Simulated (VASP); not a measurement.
# Vibrations of GaP at several levels of theory, part 2 of 3

How much do the zone-centre frequencies of GaP depend on the functional? The starting structure is a computed structure from the Materials Project.

VASP 6.6.1.

## (2) Modes with LDA (continued)

Level of this step: LDA; plane waves and PAW (Ga_d, P) (VASP).

OUTCAR, selected parts (step 2):

```text
ion  position               nearest neighbor table
   1  0.333  0.667  0.000-   4 2.33   4 2.33   4 2.33   3 2.34
   2  0.667  0.333  0.500-   3 2.33   3 2.33   3 2.33   4 2.34
   3  0.333  0.667  0.374-   2 2.33   2 2.33   2 2.33   1 2.34
   4  0.667  0.333  0.874-   1 2.33   1 2.33   1 2.33   2 2.34

  LATTYP: Found a hexagonal cell.
 ALAT       =     3.7990788790
 C/A-ratio  =     1.6494673815

 Subroutine GETGRP returns: Found 12 space group operations
 (whereof  6 operations were pure point group operations)

The static configuration has the point symmetry C_3v.
 The point group associated with its full space group is C_6v.

 Found     56 irreducible k-points:

   k-points           NKPTS =     56   k-points in BZ     NKDIM =     56   number of bands    NBANDS=     24

   dimension x,y,z NGX =    28 NGY =   28 NGZ =   48
   dimension x,y,z NGXF=    56 NGYF=   56 NGZF=   96

   ENCUT  =  450.0 eV  33.07 Ry    5.75 a.u.   6.57  6.57 10.84*2*pi/ulx,y,z

   NELECT =      36.0000    total number of electrons

 k-points in reciprocal lattice and weights: Automatic mesh
   0.00000000  0.00000000  0.00000000       0.002
   0.10000000  0.00000000  0.00000000       0.010
   0.20000000  0.00000000  0.00000000       0.010
   0.30000000  0.00000000  0.00000000       0.010
   0.40000000  0.00000000  0.00000000       0.010
   0.50000000  0.00000000  0.00000000       0.005
   0.10000000  0.10000000  0.00000000       0.010
   0.20000000  0.10000000  0.00000000       0.020
   0.30000000  0.10000000  0.00000000       0.020
[...]
0.40000000  0.20000000  0.50000000       0.010
   0.30000000  0.30000000  0.50000000       0.010

 average (electrostatic) potential at core
       1 -66.2663       2 -66.2663       3 -84.3048       4 -84.3048

  Total        0.0007637      0.0007637      0.0064652      0.0000000      0.0000000      0.0000000
  in kB        0.0156211      0.0156211      0.1322470      0.0000000      0.0000000      0.0000000
  external PRESSURE =       0.0544964 kB  Pullay stress =       0.0000000 kB

  energy-cutoff  :      450.00
  volume of cell :       78.33
      direct lattice vectors                 reciprocal lattice vectors
     3.799078879  0.000000000  0.000000000     0.263221700  0.151971119  0.000000000
    -1.899539440  3.290098820  0.000000000     0.000000000  0.303942238  0.000000000
     0.000000000  0.000000000  6.266456691     0.000000000  0.000000000  0.159579815

 POSITION                                       TOTAL-FORCE (eV/Angst)
 -----------------------------------------------------------------------------------
     -0.00000      2.19340      0.00070         0.000000      0.000000      0.001383
      1.89954      1.09670      3.13393        -0.000000     -0.000000      0.001383
     -0.00000      2.19340      2.34295         0.000000      0.000000     -0.001383
      1.89954      1.09670      5.47618        -0.000000     -0.000000     -0.001383
 -----------------------------------------------------------------------------------
    total drift:                                0.000000      0.000000      0.000046

 MACROSCOPIC STATIC DIELECTRIC TENSOR (including local field effects in DFT)
 ------------------------------------------------------
          10.146865     0.000000     0.000000
           0.000000    10.146865     0.000000
           0.000000     0.000000    10.614516
 ------------------------------------------------------

 PIEZOELECTRIC TENSOR (including local field effects)  for field in x, y, z        (C/m^2)
          XX          YY          ZZ          XY          YZ          ZX
  --------------------------------------------------------------------------------
  x    -0.00000    -0.00000     0.00000     0.00000     0.00000     0.41747
  y     0.00000    -0.00000     0.00000    -0.00000     0.41747     0.00000
  z     0.41781     0.41781    -0.90432     0.00000     0.00000     0.00000

 BORN EFFECTIVE CHARGES (including local field effects) (in |e|, cummulative output)
 ---------------------------------------------------------------------------------
 ion    1
    1     1.94177     0.00000    -0.00000
    2    -0.00000     1.94177     0.00000
    3     0.00000     0.00000     2.11218
 ion    2
    1     1.94177    -0.00000    -0.00000
    2     0.00000     1.94177    -0.00000
    3     0.00000     0.00000     2.11218
 ion    3
    1    -1.94177     0.00000     0.00000
    2    -0.00000    -1.94177     0.00000
    3     0.00000     0.00000    -2.11218
 ion    4
    1    -1.94177     0.00000     0.00000
    2     0.00000    -1.94177     0.00000
    3    -0.00000     0.00000    -2.11218

 Eigenvectors and eigenvalues of the dynamical matrix
 ----------------------------------------------------

   1 f  =   11.248682 THz    70.677555 2PiTHz  375.215654 cm-1    46.520791 meV
             X         Y         Z           dx          dy          dz
     -0.000000  2.193399  0.000704    -0.000000    0.000000   -0.102214
      1.899539  1.096700  3.133932    -0.000000    0.000000    0.102214
     -0.000000  2.193399  2.342951     0.000000   -0.000000    0.699680
      1.899539  1.096700  5.476180     0.000000   -0.000000   -0.699680

   2 f  =   10.977092 THz    68.971102 2PiTHz  366.156372 cm-1    45.397584 meV
             X         Y         Z           dx          dy          dz
     -0.000000  2.193399  0.000704    -0.000002    0.392227    0.000000
      1.899539  1.096700  3.133932    -0.000002    0.392227    0.000000
     -0.000000  2.193399  2.342951     0.000002   -0.588352   -0.000000
      1.899539  1.096700  5.476180     0.000002   -0.588352   -0.000000

   3 f  =   10.977092 THz    68.971102 2PiTHz  366.156372 cm-1    45.397584 meV
             X         Y         Z           dx          dy          dz
     -0.000000  2.193399  0.000704    -0.392227   -0.000002   -0.000000
      1.899539  1.096700  3.133932    -0.392227   -0.000002   -0.000000
     -0.000000  2.193399  2.342951     0.588352    0.000002    0.000000
      1.899539  1.096700  5.476180     0.588352    0.000002    0.000000

   4 f  =   10.860334 THz    68.237488 2PiTHz  362.261733 cm-1    44.914710 meV
             X         Y         Z           dx          dy          dz
     -0.000000  2.193399  0.000704    -0.000000   -0.000000    0.391622
      1.899539  1.096700  3.133932    -0.000000   -0.000000    0.391622
     -0.000000  2.193399  2.342951     0.000000    0.000000   -0.588755
      1.899539  1.096700  5.476180     0.000000    0.000000   -0.588755

   5 f  =   10.697309 THz    67.213173 2PiTHz  356.823812 cm-1    44.240494 meV
             X         Y         Z           dx          dy          dz
     -0.000000  2.193399  0.000704     0.000001   -0.367804    0.000000
      1.899539  1.096700  3.133932    -0.000001    0.367804    0.000000
     -0.000000  2.193399  2.342951     0.000001   -0.603921    0.000000
      1.899539  1.096700  5.476180    -0.000001    0.603921   -0.000000

   6 f  =   10.697309 THz    67.213173 2PiTHz  356.823812 cm-1    44.240494 meV
             X         Y         Z           dx          dy          dz
     -0.000000  2.193399  0.000704    -0.367804   -0.000001    0.000000
      1.899539  1.096700  3.133932     0.367804    0.000001    0.000000
     -0.000000  2.193399  2.342951    -0.603921   -0.000001   -0.000000
      1.899539  1.096700  5.476180     0.603921    0.000001   -0.000000

   7 f  =    6.969668 THz    43.791714 2PiTHz  232.483093 cm-1    28.824217 meV
             X         Y         Z           dx          dy          dz
     -0.000000  2.193399  0.000704    -0.000000    0.000000   -0.699680
      1.899539  1.096700  3.133932     0.000000   -0.000000    0.699680
     -0.000000  2.193399  2.342951    -0.000000    0.000000   -0.102214
      1.899539  1.096700  5.476180     0.000000    0.000000    0.102214

   8 f  =    2.275366 THz    14.296546 2PiTHz   75.898038 cm-1     9.410153 meV
             X         Y         Z           dx          dy          dz
     -0.000000  2.193399  0.000704    -0.000004   -0.603921    0.000000
      1.899539  1.096700  3.133932     0.000004    0.603921    0.000000
     -0.000000  2.193399  2.342951     0.000002    0.367804    0.000000
      1.899539  1.096700  5.476180    -0.000002   -0.367804    0.000000

   9 f  =    2.275366 THz    14.296546 2PiTHz   75.898038 cm-1     9.410153 meV
             X         Y         Z           dx          dy          dz
     -0.000000  2.193399  0.000704     0.603921   -0.000004   -0.000000
      1.899539  1.096700  3.133932    -0.603921    0.000004    0.000000
     -0.000000  2.193399  2.342951    -0.367804    0.000002   -0.000000
      1.899539  1.096700  5.476180     0.367804   -0.000002    0.000000

  10 f/i=    0.001046 THz     0.006571 2PiTHz    0.034884 cm-1     0.004325 meV
             X         Y         Z           dx          dy          dz
     -0.000000  2.193399  0.000704    -0.584937    0.063296   -0.000000
      1.899539  1.096700  3.133932    -0.584937    0.063296   -0.000000
     -0.000000  2.193399  2.342951    -0.389951    0.042196   -0.000000
      1.899539  1.096700  5.476180    -0.389951    0.042196   -0.000000

  11 f/i=    0.001046 THz     0.006571 2PiTHz    0.034884 cm-1     0.004325 meV
             X         Y         Z           dx          dy          dz
     -0.000000  2.193399  0.000704    -0.063296   -0.584937    0.000000
      1.899539  1.096700  3.133932    -0.063296   -0.584937    0.000000
     -0.000000  2.193399  2.342951    -0.042196   -0.389951    0.000000
      1.899539  1.096700  5.476180    -0.042196   -0.389951    0.000000

  12 f/i=    0.010122 THz     0.063596 2PiTHz    0.337622 cm-1     0.041860 meV
             X         Y         Z           dx          dy          dz
     -0.000000  2.193399  0.000704     0.000000   -0.000000   -0.588755
      1.899539  1.096700  3.133932     0.000000   -0.000000   -0.588755
     -0.000000  2.193399  2.342951     0.000000   -0.000000   -0.391622
      1.899539  1.096700  5.476180     0.000000   -0.000000   -0.391622

 MACROSCOPIC STATIC DIELECTRIC TENSOR IONIC CONTRIBUTION
 ------------------------------------------------------
           1.647468    -0.000000     0.000000
          -0.000000     1.647468    -0.000000
           0.000000    -0.000000     1.993174
 ------------------------------------------------------

 ELASTIC MODULI CONTR FROM IONIC RELAXATION (kBar)
 Direction    XX          YY          ZZ          XY          YZ          ZX
 --------------------------------------------------------------------------------
 XX        -310.8046    123.5733    164.8617     -0.0000     -0.0000     -0.0000
 YY         123.5733   -310.8046    164.8617      0.0000      0.0000      0.0000
 ZZ         164.8617    164.8617   -290.3295      0.0000     -0.0000      0.0000
 XY          -0.0000      0.0000      0.0000   -217.1889     -0.0000      0.0000
 YZ          -0.0000     -0.0000     -0.0000     -0.0000    -94.2312      0.0000
 ZX          -0.0000      0.0000      0.0000     -0.0000      0.0000   -114.9757
 --------------------------------------------------------------------------------

 PIEZOELECTRIC TENSOR IONIC CONTR  for field in x, y, z        (C/m^2)
          XX          YY          ZZ          XY          YZ          ZX
  --------------------------------------------------------------------------------
  x    -0.00000     0.00000     0.00000     0.00000     0.00000    -0.40953
  y    -0.00000     0.00000    -0.00000    -0.00000    -0.37075     0.00000
  z    -0.40646    -0.40646     0.71580    -0.00000     0.00000    -0.00000
```

Energies printed during the response cycles are not total energies of the cell.

LDA: the zone-centre modes are B1 (2) 375.2, E1 366.2, A1 362.3, E2 (2) 356.8, B1 (1) 232.5, E2 (1) 75.9 cm⁻¹.

## (3) Modes with LDA at the given cell

The atoms were first relaxed in the fixed cell, in a run that isn't shown.

Input file INCAR:

```
SYSTEM = GaP
PREC = Accurate
ENCUT = 450
EDIFF = 1E-08
NELM = 100
ISMEAR = 0
SIGMA = 0.03
LREAL = .FALSE.
ALGO = Normal
GGA = CA
NBANDS = 24
LORBIT = 11
LWAVE = .FALSE.
LCHARG = .FALSE.
KPAR = 8
IBRION = 8
LEPSILON = .TRUE.
LPEAD = .TRUE.
ISIF = 2
```

Input file POSCAR:

```
GaP
1.0
    3.8417188846      0.0000000000      0.0000000000
   -1.9208594423      3.3270261483      0.0000000000
    0.0000000000      0.0000000000      6.3329327300
Ga P
2 2
Direct
    0.3333333333      0.6666666667      0.9999902903
    0.6666666667      0.3333333333      0.4999902903
    0.3333333333      0.6666666667      0.3740097097
    0.6666666667      0.3333333333      0.8740097097
```

Input file KPOINTS:

```
Automatic mesh
0
Gamma
10 10 6
0 0 0
```

Potentials, in the order of the species: Ga_d and P (LDA family, release 64).

Command:

```console
mpirun -np 8 vasp_std
```

What it wrote:

```text
[banner, memory and clock lines left out]
running    8 mpi-ranks, on    1 nodes
[...]
[... a notice as in an earlier step ...]

 LDA part: xc-table for (Slater(with rela. corr.)+CA(PZ))
 , standard interpolation
 POSCAR, INCAR and KPOINTS ok, starting setup
[...]
entering main loop
       N       E                     dE             d eps       ncg     rms          rms(c)
DAV:   1     0.227486640218E+03    0.22749E+03   -0.16212E+04  2696   0.204E+03
DAV:   2     0.324075795133E+01   -0.22425E+03   -0.21819E+03  2984   0.444E+02
DAV:   3    -0.207765896056E+02   -0.24017E+02   -0.23735E+02  3352   0.117E+02
DAV:   4    -0.214733364356E+02   -0.69675E+00   -0.69574E+00  3312   0.221E+01
[...]
DAV:  14    -0.208491027885E+02    0.26790E-05   -0.77949E-06  3880   0.335E-02    0.276E-03
DAV:  15    -0.208491028039E+02   -0.15384E-07   -0.92441E-07  3352   0.576E-03    0.227E-03
DAV:  16    -0.208491028075E+02   -0.35943E-08   -0.32844E-08  3144   0.135E-03
   1 F= -.20849103E+02 E0= -.20849103E+02  d E =-.336161E-12
[...]
RMM:  17    -0.480962346988E-01    0.56267E-07   -0.13464E-09 15355   0.107E-05    0.283E-08
 first order change of Fermi-energy  -0.14384E-04
 force on displaced ion       3 direction 1 :  -9.847  -0.000   0.000
 Born effective charge ion    3 direction 1 :  -1.994  -0.002  -0.000
 Linear response progress:
  Degree of freedom:   4/  4
       N       E                     dE             d eps       ncg     rms          rms(c)
RMM:   1    -0.685133093926E-01   -0.68513E-01   -0.17174E-02  9399   0.167E+00
RMM:   2    -0.597314361902E-01    0.87819E-02   -0.12955E-02  5914   0.820E-01    0.112E-01
RMM:   3    -0.594834907510E-01    0.24795E-03   -0.14423E-03  6039   0.348E-01    0.549E-02
RMM:   4    -0.595820600781E-01   -0.98569E-04   -0.63573E-04  6786   0.119E-01    0.185E-02
[...]
RMM:  15    -0.595987546599E-01   -0.62304E-07   -0.42192E-07  6550   0.192E-05    0.113E-06
RMM:  16    -0.595986862963E-01    0.68364E-07   -0.13080E-07  5871   0.130E-05    0.138E-07
RMM:  17    -0.595987032530E-01   -0.16957E-07   -0.69717E-08  4690   0.107E-05    0.820E-08
 first order change of Fermi-energy   0.44124E+00
 force on displaced ion       3 direction 3 :   0.000  -0.000 -12.070
 Born effective charge ion    3 direction 3 :   0.000  -0.000  -2.168
 Born effective charges drift removed
 Linear response finished
```

Run time: 3.6 min. Hardware: 8 MPI ranks of Intel Xeon 6975P-C (Granite Rapids), shared host; peak memory 9 GiB; 29 min of CPU time.

From OUTCAR (step 3):

```text
  Total       -1.3952277     -1.3952277     -1.3867973      0.0000000      0.0000000      0.0000000
  in kB      -27.6165222    -27.6165222    -27.4496551      0.0000000      0.0000000      0.0000000
  external PRESSURE =     -27.5608999 kB  Pullay stress =       0.0000000 kB

 POSITION                                       TOTAL-FORCE (eV/Angst)
 -----------------------------------------------------------------------------------
     -0.00000      2.21802      6.33287         0.000000      0.000000     -0.000686
      1.92086      1.10901      3.16640         0.000000      0.000000     -0.000686
     -0.00000      2.21802      2.36858        -0.000000     -0.000000      0.000686
      1.92086      1.10901      5.53504        -0.000000      0.000000      0.000686
 -----------------------------------------------------------------------------------
    total drift:                               -0.000000      0.000000     -0.000108

 MACROSCOPIC STATIC DIELECTRIC TENSOR (including local field effects in DFT)
 ------------------------------------------------------
          10.349545     0.000000     0.000000
           0.000000    10.349545    -0.000000
           0.000000     0.000000    10.798532
 ------------------------------------------------------

 MACROSCOPIC STATIC DIELECTRIC TENSOR IONIC CONTRIBUTION
 ------------------------------------------------------
           1.822902     0.000000    -0.000000
           0.000000     1.822902    -0.000000
          -0.000000    -0.000000     2.208176
 ------------------------------------------------------

[... 1 part as in an earlier step ...]

[... 1 further part left out ...]
```

With LDA at the given cell the modes are at the top B1 (2) 359.4, E1 351.9 cm⁻¹, at the bottom B1 (1) 225.9, E2 (1) 78.0 cm⁻¹, with 2 more of the listed ones between; the largest shift is -16.0 cm⁻¹, in E2 (2), from LDA.

## (4) Modes with PBEsol

PBEsol restores the gradient expansion of exchange and is tuned for the cells of solids. The cell comes from a relaxation at this level, not shown (80.25 Å³).

Changes to INCAR since step 3:

```diff
@@ -9,3 +9,3 @@
 ALGO = Normal
-GGA = CA
+GGA = PS
 NBANDS = 24
```

Input file POSCAR:

```
GaP
1.0
    3.8305328950      0.0000000000      0.0000000000
   -1.9152664475      3.3173387971      0.0000000000
    0.0000000000      0.0000000000      6.3153307877
Ga P
2 2
Direct
    0.3333333333      0.6666666667      0.0000576734
    0.6666666667      0.3333333333      0.5000576734
    0.3333333333      0.6666666667      0.3739423266
    0.6666666667      0.3333333333      0.8739423266
```

KPOINTS is that of step 3.

PAW data sets: Ga_d and P (PBE family, release 64).

Command:

```console
mpirun -np 8 vasp_std
```

What it wrote:

```text
[banner, memory and clock lines left out]
running    8 mpi-ranks, on    1 nodes
[...]
[... a notice as in an earlier step ...]

|                                                                             |
|               ----> ADVICE to this user running VASP <----                  |
|                                                                             |
|     You enforced a specific xc type in the INCAR file but a different       |
|     [... a line on the potential file left out ...]
|     I HOPE YOU KNOW WHAT YOU ARE DOING!                                     |
|                                                                             |

 LDA part: xc-table for (Slater+PW92), standard interpolation
 POSCAR, INCAR and KPOINTS ok, starting setup
[...]
entering main loop
       N       E                     dE             d eps       ncg     rms          rms(c)
DAV:   1     0.228468347717E+03    0.22847E+03   -0.16192E+04  2712   0.204E+03
DAV:   2     0.415267736315E+01   -0.22432E+03   -0.21784E+03  2976   0.441E+02
[...]
RMM:  13    -0.479084772834E-01   -0.50503E-08   -0.11092E-08 29652   0.176E-05    0.220E-06
 first order change of Fermi-energy   0.25425E-04
 force on displaced ion       3 direction 1 : -10.150  -0.000   0.000
 Born effective charge ion    3 direction 1 :  -2.010  -0.001  -0.000
 Linear response progress:
  Degree of freedom:   4/  4
       N       E                     dE             d eps       ncg     rms          rms(c)
RMM:   1    -0.681346471991E-01   -0.68135E-01   -0.12119E-02  9355   0.169E+00
RMM:   2    -0.595146008081E-01    0.86200E-02   -0.12431E-02  5931   0.821E-01    0.110E-01
RMM:   3    -0.593444513139E-01    0.17015E-03   -0.14585E-03  6028   0.346E-01    0.548E-02
RMM:   4    -0.594606173459E-01   -0.11617E-03   -0.63685E-04  6820   0.118E-01    0.186E-02
[...]
RMM:  15    -0.594884256987E-01    0.40789E-07   -0.38742E-07  6544   0.192E-05    0.619E-07
RMM:  16    -0.594884015346E-01    0.24164E-07   -0.12384E-07  5933   0.134E-05    0.175E-07
RMM:  17    -0.594883942747E-01    0.72599E-08   -0.82443E-08  4610   0.111E-05    0.607E-08
 first order change of Fermi-energy   0.17334E+00
 force on displaced ion       3 direction 3 :  -0.000   0.000 -12.502
 Born effective charge ion    3 direction 3 :   0.000   0.000  -2.184
 Born effective charges drift removed
 Linear response finished
```

It took 3.8 min on 8 MPI ranks; peak memory 9.1 GiB.

From OUTCAR (step 4):

```text
  Total       -0.0129576     -0.0129576     -0.0107101      0.0000000      0.0000000      0.0000000
  in kB       -0.2586967     -0.2586967     -0.2138251      0.0000000      0.0000000      0.0000000
  external PRESSURE =      -0.2437395 kB  Pullay stress =       0.0000000 kB

 POSITION                                       TOTAL-FORCE (eV/Angst)
 -----------------------------------------------------------------------------------
     -0.00000      2.21156      0.00036         0.000000      0.000000     -0.000203
      1.91527      1.10578      3.15803        -0.000000      0.000000     -0.000203
     -0.00000      2.21156      2.36157        -0.000000     -0.000000      0.000203
      1.91527      1.10578      5.51923        -0.000000      0.000000      0.000203
 -----------------------------------------------------------------------------------
    total drift:                               -0.000000     -0.000000     -0.000685

 MACROSCOPIC STATIC DIELECTRIC TENSOR (including local field effects in DFT)
 ------------------------------------------------------
          10.133933    -0.000000     0.000000
           0.000000    10.133933    -0.000000
          -0.000000     0.000000    10.586408
 ------------------------------------------------------

 MACROSCOPIC STATIC DIELECTRIC TENSOR IONIC CONTRIBUTION
 ------------------------------------------------------
           1.815181    -0.000000     0.000000
          -0.000000     1.815181    -0.000000
           0.000000    -0.000000     2.188539
 ------------------------------------------------------

[... 1 part as in an earlier step ...]

[... 1 further part left out ...]
```

With PBEsol the modes are at the top B1 (2) 367.0, E1 356.9 cm⁻¹, at the bottom B1 (1) 228.1, E2 (1) 74.1 cm⁻¹, with 2 more of the listed ones between; the largest shift is -9.3 cm⁻¹, in E1, from LDA.

[end of part 2 of 3]

[Lines on the potential files, build, host, timing and source positions are cut from VASP's logs without a mark.]

[Logs are printed without paths, hosts, clocks, repeated set-up lines and the standing remarks that a program may print on its own settings, such as how far it seeks lower states.]

[Hosts, paths, dates, database ids (printed as entryN), source tags and the programs' standing remarks are cut or masked in the printed files.]
